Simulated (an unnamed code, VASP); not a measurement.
# ZnS in two plane-wave programs

Aim: how closely do two programs agree when they are given the same cell, functional and k mesh? The cell is taken from a series of runs on this material, whose earlier steps may have relaxed, scaled, displaced or heated it; both programs get it as it stands.

Calculated with the unnamed code; plane waves, with VASP 6.6.1 beside it; PBE.

### 1. Set-up

The structure is tetragonal, space group I-4m2 (No. 119). Conventional cell: a = 3.821 Å, b = 3.821 Å, c = 5.350 Å, α = 90.00°, β = 90.00°, γ = 90.00°. Nearest to Zn lie 4 S at 2.33 Å. Nearest to S lie 4 Zn at 2.33 Å. Farther neighbours and most contacts between anions are not listed.

Structure file:

```xyz
2
Lattice="0.0000 2.7020 2.6750 2.7020 0.0000 2.6750 2.7020 2.7020 0.0000" Properties=species:S:1:pos:R:3 pbc="T T T"
Zn    4.0530    4.0530    4.0125
S     0.0000    0.0000    0.0000
```

### 2. VASP: single point, PBE, pair 1

A single point takes one fixed geometry, so differences don't come from the geometry; what else differs is listed under the comparison.

Lines of VASP's logs that name or quote its potential files are left out.

Input file INCAR:

```
SYSTEM = ZnS
PREC = Accurate
ENCUT = 400
EDIFF = 1E-06
NELM = 120
ISMEAR = 0
SIGMA = 0.01
LREAL = .FALSE.
ALGO = Normal
GGA = PE
NBANDS = 15
LORBIT = 11
LWAVE = .FALSE.
LCHARG = .FALSE.
ISIF = 2
LASPH = .TRUE.
GGA_COMPAT = .FALSE.
EFERMI = MIDGAP
```

Input file POSCAR:

```
ZnS
1.0
    0.0000000000      2.7020000000      2.6749800000
    2.7020000000      0.0000000000      2.6749800000
    2.7020000000      2.7020000000      0.0000000000
Zn S
1 1
Direct
    0.7500000000      0.7500000000      0.7500000000
    0.0000000000      0.0000000000      0.0000000000
```

Input file KPOINTS:

```
Automatic mesh
0
Gamma
8 8 8
0 0 0
```

Potentials, in the order of the species: Zn and S (PBE family, release 64).

Launch:

```console
$ mpirun -np 1 vasp_std
```

Numbers of over 12 decimals in the logs are rounded to 6 here.

The program printed:

```text
[banner, memory and clock lines left out]
running    1 mpi-ranks, on    1 nodes
 distrk:  each k-point on    1 cores,    1 groups
 distr:  one band on    1 cores,    1 groups

 POSCAR found type information on POSCAR ZnS
 POSCAR found :  2 types and       2 ions
 LDA part: xc-table for (Slater+PW92), standard interpolation
 POSCAR, INCAR and KPOINTS ok, starting setup
 FFT: planning ... GRIDC
 FFT: planning ... GRID_SOFT
 FFT: planning ... GRID
 WAVECAR not read
 entering main loop
       N       E                     dE             d eps       ncg     rms          rms(c)
DAV:   1     0.737524850334E+02    0.73752E+02   -0.74532E+03  1770   0.119E+03
DAV:   2    -0.274332342907E+01   -0.76496E+02   -0.71912E+02  2022   0.235E+02
DAV:   3    -0.722276309649E+01   -0.44794E+01   -0.44586E+01  2162   0.571E+01
DAV:   4    -0.726720622273E+01   -0.44443E-01   -0.44431E-01  2183   0.601E+00
DAV:   5    -0.726773625044E+01   -0.53003E-03   -0.53001E-03  2225   0.622E-01    0.700E+00
DAV:   6    -0.686009566479E+01    0.40764E+00   -0.78796E-01  2661   0.320E+01    0.543E+00
DAV:   7    -0.684015010634E+01    0.19946E-01   -0.27162E-01  2022   0.487E+00    0.278E+00
DAV:   8    -0.683949725381E+01    0.65285E-03   -0.54046E-03  2211   0.879E-01    0.756E-01
DAV:   9    -0.683974030875E+01   -0.24305E-03   -0.12865E-03  2113   0.294E-01    0.937E-02
DAV:  10    -0.683990374497E+01   -0.16344E-03   -0.20534E-04  2086   0.128E-01    0.432E-02
DAV:  11    -0.683989967498E+01    0.40700E-05   -0.29669E-05  2155   0.686E-02    0.698E-03
DAV:  12    -0.683990034058E+01   -0.66560E-06   -0.37945E-06  2092   0.219E-02
   1 F= -.68399003E+01 E0= -.68399003E+01  d E =0.000000E+00
```

From OUTCAR (step 2):

```text
ion  position               nearest neighbor table
   1  0.750  0.750  0.750-   2 2.33   2 2.33   2 2.33   2 2.33
   2  0.000  0.000  0.000-   1 2.33   1 2.33   1 2.33   1 2.33

  LATTYP: Found a body centered tetragonal cell.
 ALAT       =     3.8212050455
 C/A-ratio  =     1.4000714267

 Subroutine GETGRP returns: Found  8 space group operations
 (whereof  8 operations were pure point group operations)

The static configuration has the point symmetry D_2d.

 Found     59 irreducible k-points:

   k-points           NKPTS =     59   k-points in BZ     NKDIM =     59   number of bands    NBANDS=     15

   dimension x,y,z NGX =    28 NGY =   28 NGZ =   28
   dimension x,y,z NGXF=    56 NGYF=   56 NGZF=   56

   ENCUT  =  400.0 eV  29.40 Ry    5.42 a.u.   6.20  6.20  6.23*2*pi/ulx,y,z

   NELECT =      18.0000    total number of electrons

 k-points in reciprocal lattice and weights: Automatic mesh
   0.00000000  0.00000000  0.00000000       0.002
   0.12500000  0.00000000  0.00000000       0.016
   0.25000000  0.00000000  0.00000000       0.016
   0.37500000  0.00000000  0.00000000       0.016
   0.50000000  0.00000000  0.00000000       0.008
   0.12500000  0.12500000  0.00000000       0.004
   0.25000000  0.12500000  0.00000000       0.016
   0.37500000  0.12500000  0.00000000       0.016
   0.50000000  0.12500000  0.00000000       0.016
[...]
-0.37500000  0.12500000  0.50000000       0.008
  -0.25000000  0.25000000  0.50000000       0.004

 average (electrostatic) potential at core
       1 -36.1840       2 -88.5042

 E-fermi :   3.2918

 k-point     1 :       0.0000    0.0000    0.0000
  band No.  band energies     occupation
    ...
      5      -3.6663      2.00000
      6      -3.6633      2.00000
      7       2.1906      2.00000
      8       2.1906      2.00000
      9       2.2252      2.00000
     10       4.3585      0.00000
     11       8.5905      0.00000
     12       8.5905      0.00000
     13       8.5917      0.00000
     14      13.8932      0.00000
    ...

 k-point     2 :       0.1250    0.0000    0.0000
  band No.  band energies     occupation
    ...
      5      -3.6676      2.00000
      6      -3.6653      2.00000
      7       1.0808      2.00000
      8       2.0378      2.00000
      9       2.0665      2.00000
     10       5.1769      0.00000
     11       8.5041      0.00000
     12       8.8440      0.00000
     13       8.8532      0.00000
     14      13.3162      0.00000
    ...

 k-point     3 :       0.2500    0.0000    0.0000
  band No.  band energies     occupation
    ...
      5      -3.6632      2.00000
      6      -3.6630      2.00000
      7      -0.6541      2.00000
      8       1.7054      2.00000
      9       1.7457      2.00000
     10       5.7067      0.00000
     11       9.1496      0.00000
     12       9.1994      0.00000
     13       9.2625      0.00000
     14      13.1587      0.00000
    ...

  Total        0.5322414      0.5322414      0.6272107      0.0000000      0.0000000      0.0000000
  in kB       21.8322254     21.8322254     25.7278114      0.0000000      0.0000000      0.0000000
  external PRESSURE =      23.1307541 kB  Pullay stress =       0.0000000 kB

  energy-cutoff  :      400.00
  volume of cell :       39.06
      direct lattice vectors                 reciprocal lattice vectors
     0.000000000  2.702000000  2.674980000    -0.185048113  0.185048113  0.186917285
     2.702000000  0.000000000  2.674980000     0.185048113 -0.185048113  0.186917285
     2.702000000  2.702000000  0.000000000     0.185048113  0.185048113 -0.186917285

 POSITION                                       TOTAL-FORCE (eV/Angst)
 -----------------------------------------------------------------------------------
      4.05300      4.05300      4.01247         0.000000      0.000000      0.000000
      0.00000      0.00000      0.00000        -0.000000     -0.000000     -0.000000
 -----------------------------------------------------------------------------------
    total drift:                                0.000001      0.000001      0.000001

  FREE ENERGIE OF THE ION-ELECTRON SYSTEM (eV)
  ---------------------------------------------------
  free  energy   TOTEN  =        -6.8399003406 eV

  energy  without entropy=       -6.8399003406  energy(sigma->0) =       -6.83990034

 total charge
# of ion       s       p       d       tot
------------------------------------------
    1        0.523   0.485   9.800  10.807
    2        1.315   2.441   0.000   3.756
--------------------------------------------------
tot          1.837   2.926   9.800  14.563

[... 3 further parts left out ...]
```

The run ends at a pressure of 2.31 GPa.

### 3. The unnamed code: single point, PBE, pair 1

The unnamed code runs on its default PAW (the set named soft_2) files.

The same cell, functional and mesh now go to the unnamed code, which takes its cutoff from its data sets.

Input file input.yaml:

```yaml
crystal:
  lattice:
    - [0.0, 2.702, 2.67498]
    - [2.702, 0.0, 2.67498]
    - [2.702, 2.702, 0.0]
  atoms:
    - { symbol: Zn, position: [0.75, 0.75, 0.75] }
    - { symbol: S, position: [0.0, 0.0, 0.0] }
kpoints:
  mp_grid: { grid: [8, 8, 8] }
scf:
  occupations: { method: fixed }
hamiltonian:
  xc: pbe
  pseudopotentials: { kind: paw }
output:
  optics:
    e_range: [0, 14]
    de: 0.05
    sigma: 0.1
    nscf_kmesh: { grid: [8, 8, 8] }
    bands: { spectra_wanted_up_to: 14 }
```

Launch:

```console
$ dft run input.yaml --threads 4 --pin off --max-ram 8192MiB --backend cpu --events-out ev --progress --plain --runs-dir out
```

The program printed:

```text
Engine: dft, x86_64-unknown-linux-gnu
Pseudopotentials: kind: paw
Pseudopotential: Zn, paw, valence charge 12, recommended cutoff 420 eV (normal), Zn.paw
Pseudopotential: S, paw, valence charge 6, recommended cutoff 420 eV (normal), S.paw
Functional definition: PBE
  parameter kappa = 0.804
  parameter beta = 0.066725
  exchange = pbe_x(kappa = kappa, mu = beta*pi^2/3)
  correlation = pbe_c(beta = beta)
Crystal: 2 atoms, lattice volume = 39.059 Å³
Basis set: ecut = 420 eV, 749 PW (Γ)
Bands: 13, of which v1, the nominal top of the filled ones, is band 9 counted from 1 (8 counted from 0)
Symmetry: 8 space group operations
Space group: I-4m2 (ITA 119), of the structure as read, at distance tolerance 3.4e-5 Å
k-points: 59 of 512 (time reversal used)
Non-local potential: Zn, projectors of the file, l = 0: 2, l = 1: 2, l = 2: 3, l = 3: 1
Non-local potential: S, projectors of the file, l = 0: 2, l = 1: 2, l = 2: 2
PAW form: soft (Blöchl's): semilocal exchange-correlation on the pseudo side does not see the compensation charge
PAW one-centre angular grid: Zn, 590 points (default); XC on 64 Gauss nodes
PAW one-centre angular grid: S, 110 points (default); XC on 64 Gauss nodes
Initial density: superposition of atomic densities (neutral atoms: chi_scale 0, normalization atom), corrected by the library's trained network
Initial wavefunctions: pseudopotential atomic-orbital guess
Functional: x = pbe(κ = 0.804, μ = 0.219515), c = pbe(β = 0.066725)
SCF iter   1: F=—  HF=-4222.724594 eV  |F-HF|=—  |Δ(HF+E_count)|=         —  Δρ=5.90e-4  dr2=1.73e-4  ethr=1.77e-3  ⟨swp⟩=5.0  Hψ=4103  notcnv=0  defer=110
preconditioner: auto → none  [insulator: Δε(μ)=2.122 eV  Ē_g=12.252 eV  n_scr=14 (ndim 8)  ℏωp=25.2 eV  f_vac=0.026  ε∞_Penn≈5.2]
SCF iter   2: F=—  HF=-4222.724653 eV  |F-HF|=—  |Δ(HF+E_count)|=   5.89e-5  Δρ=4.99e-4  dr2=4.50e-5  ethr=9.62e-7  ⟨swp⟩=2.4  Hψ=1939  notcnv=0  defer=115
SCF iter   3: F=—  HF=-4222.724677 eV  |F-HF|=—  |Δ(HF+E_count)|=   2.44e-5  Δρ=1.52e-4  dr2=6.32e-6  ethr=2.50e-7  ⟨swp⟩=2.0  Hψ=1248  notcnv=0  defer=110
SCF iter   4: F=—  HF=-4222.724685 eV  |F-HF|=—  |Δ(HF+E_count)|=   8.06e-6  Δρ=6.51e-5  dr2=8.41e-7  ethr=3.51e-8  ⟨swp⟩=2.0  Hψ=1239  notcnv=0  defer=2
SCF iter   5: F=—  HF=-4222.724688 eV  |F-HF|=—  |Δ(HF+E_count)|=   2.80e-6  Δρ=2.99e-5  dr2=2.52e-7  ethr=4.67e-9  ⟨swp⟩=2.0  Hψ=1298  notcnv=0
SCF iter   6: F=—  HF=-4222.724688 eV  |F-HF|=—  |Δ(HF+E_count)|=   3.90e-7  Δρ=3.32e-6  dr2=1.88e-9  ethr=1.40e-9  ⟨swp⟩=3.0  Hψ=1298  notcnv=0
SCF iter   7: F=—  HF=-4222.724688 eV  |F-HF|=—  |Δ(HF+E_count)|=   8.41e-9  Δρ=4.96e-7  dr2=7.68e-11  ethr=1.04e-11  ⟨swp⟩=2.0  Hψ=1298  notcnv=0
SCF iter   8: F=-4222.724688 eV  HF=-4222.724688 eV  |F-HF|=2.73e-12  |Δ(HF+E_count)|=  1.00e-11  Δρ=1.12e-7  dr2=3.75e-12  ethr=1.00e-12  ⟨swp⟩=4.6  Hψ=3104  notcnv=0
SCF 1 converged in 8 iterations: F = -4222.724688 eV  dr2 = 3.75e-12
  greatest PAW one-centre occupation: 0.983 electrons in one spin orbital (limit 2), on the Zn atom at site 0 (counted from 0), in its partial waves of l = 2
NSCF: frozen V_eff on 59 k-points
NSCF: frozen V_eff on 1 k-points
[...]
output.optics: what the bands over the 23 summed would add to eps1, eps2 and the energy-loss function is held between a lower and an upper bound (7 Lanczos steps). eps1, eps2 and their loss function (loss_summed_bands) are given on every row as the summed bands alone make them. Along an axis, on a row where the two bounds hold the loss function to about 1 % of the greater of itself and 0.5 % of |1/eps|, its cell (loss_completed) is given, with the completed eps1 and eps2 that it is formed of (a cell that is left empty reads nan in the table and null in the record). The two bounds hold it so along every axis on all 281 rows up to 14.000 eV. [rest of the remark cut]
SCF converged after 8 iterations
Free energy (F): -4222.724688 eV
Harris-Foulkes:  -4222.724688 eV  (|F-HF|=2.73e-12)
Internal energy: -4222.724688 eV  (E = F + TS)
E sigma→0 (E₀):  -4222.724688 eV
Fermi energy:    5.941612 eV
--- Per-component energies (eV) ---
  E_band       = 6.854225
  E_kinetic    = 238.632359
  E_local      = -2034.303898  (includes V_loc(G=0)·N_el)
  E_nonlocal   = 642.632664
  E_hartree    = 850.873212
  E_xc         = -234.579370
  E_vxc        = -139.791783  (∫ρ·V_xc dr)
  E_paw        = -2428.378305  (= ΣΔE_a)
  E_vpaw       = -402.061153  (= ΣTr[D̂ρ^β])
  E_aug_tail   = -0.000366  (compensation charges beyond the density's cutoff)
  E_ewald      = -1257.600984
  E_smearing   = -0.000000  (= −TS)
  E_closure    = 0.000000  (closes the sum)
  Σ components = -4222.724688   (vs F -4222.724688, Δ=0.00e0)
--- Band table (eV; the first three rows and the last of 59) ---
  k-point 0: bands = [... 5 lower, 0.0573, 5.9066, 5.9066, 5.9416, 8.0709, 12.2802, 12.2802, 12.2818]
  k-point 1: bands = [... 5 lower, 0.0553, 4.7983, 5.7539, 5.7827, 8.8886, 12.1949, 12.5320, 12.5413]
  k-point 2: bands = [... 5 lower, 0.0574, 3.0642, 5.4214, 5.4617, 9.4183, 12.8402, 12.8854, 12.9489]
  k-point 58: bands = [... 5 lower, 0.2866, 1.3615, 3.6262, 3.6262, 9.2637, 9.9195, 17.0183, 17.9074]
```

The job ended after 14 s (4 threads of Intel Xeon at 2.50GHz (Skylake/Cascade Lake), shared host; peak memory 0.6 GiB).

Reading the cycles: dr2 is the Hartree energy of the density residual (eV), the measure of convergence; HF is the Harris–Foulkes estimate of the energy, which meets the free energy F at convergence.

### 4. Side by side

Known differences besides the potentials themselves: fixed occupations in the unnamed code, narrow Gaussian smearing in VASP; the cutoff is 420 eV in the unnamed code and 400 eV in VASP. Total energies have different zeros and are not compared.

Both answers:

```
              quantity  unnamed  VASP  difference
gap on the k mesh (eV)   2.129  2.133      -0.004
```

A gap on the mesh is an upper bound, since the band edges may lie between its points.

### 5. The unnamed code: single point, PBE, pair 2

A single point takes one fixed geometry, so differences don't come from the geometry; what else differs is listed under the comparison. The cell compared in this pair holds 39.85 Å³, against 39.06 Å³ for the pair before.

The cell is taken from a series of runs on this material, whose earlier steps may have relaxed, scaled, displaced or heated it; both programs get it as it stands.

input.yaml, as its differences from that of step 3:

```diff
@@ -2,4 +2,4 @@
   lattice:
-    - [0.0, 2.702, 2.67498]
-    - [2.702, 0.0, 2.67498]
+    - [0.0, 2.702, 2.72902]
+    - [2.702, 0.0, 2.72902]
     - [2.702, 2.702, 0.0]
```

The program printed:

```text
[...]
Crystal: 2 atoms, lattice volume = 39.848 Å³
Basis set: ecut = 420 eV, 757 PW (Γ)
Bands: 13, of which v1, the nominal top of the filled ones, is band 9 counted from 1 (8 counted from 0)
Symmetry: 8 space group operations
[...]
k-points: 59 of 512 (time reversal used)
[...]
E sigma→0 (E₀):  -4222.732601 eV
Fermi energy:    5.669895 eV
[...]
--- Band table (eV; the first three rows and the last of 59) ---
  k-point 0: bands = [... 5 lower, -0.1485, 5.6344, 5.6699, 5.6699, 7.7240, 12.0349, 12.0357, 12.0357]
  k-point 1: bands = [... 5 lower, -0.1504, 4.5504, 5.4990, 5.5277, 8.5452, 11.9357, 12.2818, 12.2879]
  k-point 2: bands = [... 5 lower, -0.1483, 2.8502, 5.1776, 5.2176, 9.0985, 12.5347, 12.6465, 12.6702]
  k-point 58: bands = [... 5 lower, 0.0523, 1.1010, 3.5082, 3.5082, 9.1169, 9.7892, 16.4680, 17.5408]
[key lines of the parts left out:]
SCF converged after 8 iterations
Free energy (F): -4222.732601 eV
```

Elapsed: 14 s, on 4 threads of Intel Xeon at 2.50GHz (Skylake/Cascade Lake), shared host; peak memory 0.6 GiB.

### 6. VASP: single point, PBE, pair 2

The same cell, functional and mesh now go to VASP, with its own data sets.

INCAR is that of step 2.

Input file POSCAR:

```
ZnS
1.0
    0.0000000000      2.7020000000      2.7290200000
    2.7020000000      0.0000000000      2.7290200000
    2.7020000000      2.7020000000      0.0000000000
Zn S
1 1
Direct
    0.7500000000      0.7500000000      0.7500000000
    0.0000000000      0.0000000000      0.0000000000
```

KPOINTS is that of step 2.

Launch:

```console
$ mpirun -np 1 vasp_std
```

The program printed:

```text
[... set-up lines as in an earlier step ...]
 entering main loop
       N       E                     dE             d eps       ncg     rms          rms(c)
DAV:   1     0.739617804611E+02    0.73962E+02   -0.74177E+03  1770   0.118E+03
DAV:   2    -0.270964939692E+01   -0.76671E+02   -0.72224E+02  2008   0.236E+02
DAV:   3    -0.723234610115E+01   -0.45227E+01   -0.45015E+01  2218   0.576E+01
DAV:   4    -0.727541304124E+01   -0.43067E-01   -0.43057E-01  2183   0.591E+00
[...]
DAV:  10    -0.684867022788E+01   -0.16694E-03   -0.19968E-04  2064   0.140E-01    0.479E-02
DAV:  11    -0.684866668669E+01    0.35412E-05   -0.31888E-05  2218   0.860E-02    0.662E-03
DAV:  12    -0.684866756212E+01   -0.87543E-06   -0.39165E-06  2050   0.227E-02
   1 F= -.68486676E+01 E0= -.68486676E+01  d E =0.000000E+00
```

(Continued in part 2 of 2.)

[Lines on the potential files, build, host, timing and source positions are cut from VASP's logs without a mark.]

[Logs are printed without paths, hosts, clocks, repeated set-up lines and the standing remarks that a program may print on its own settings, such as how far it seeks lower states.]

[Hosts, paths, dates, database ids (printed as entryN), source tags and the programs' standing remarks are cut or masked in the printed files.]

[VASP runs that did not converge can be left out without a line of their own.]
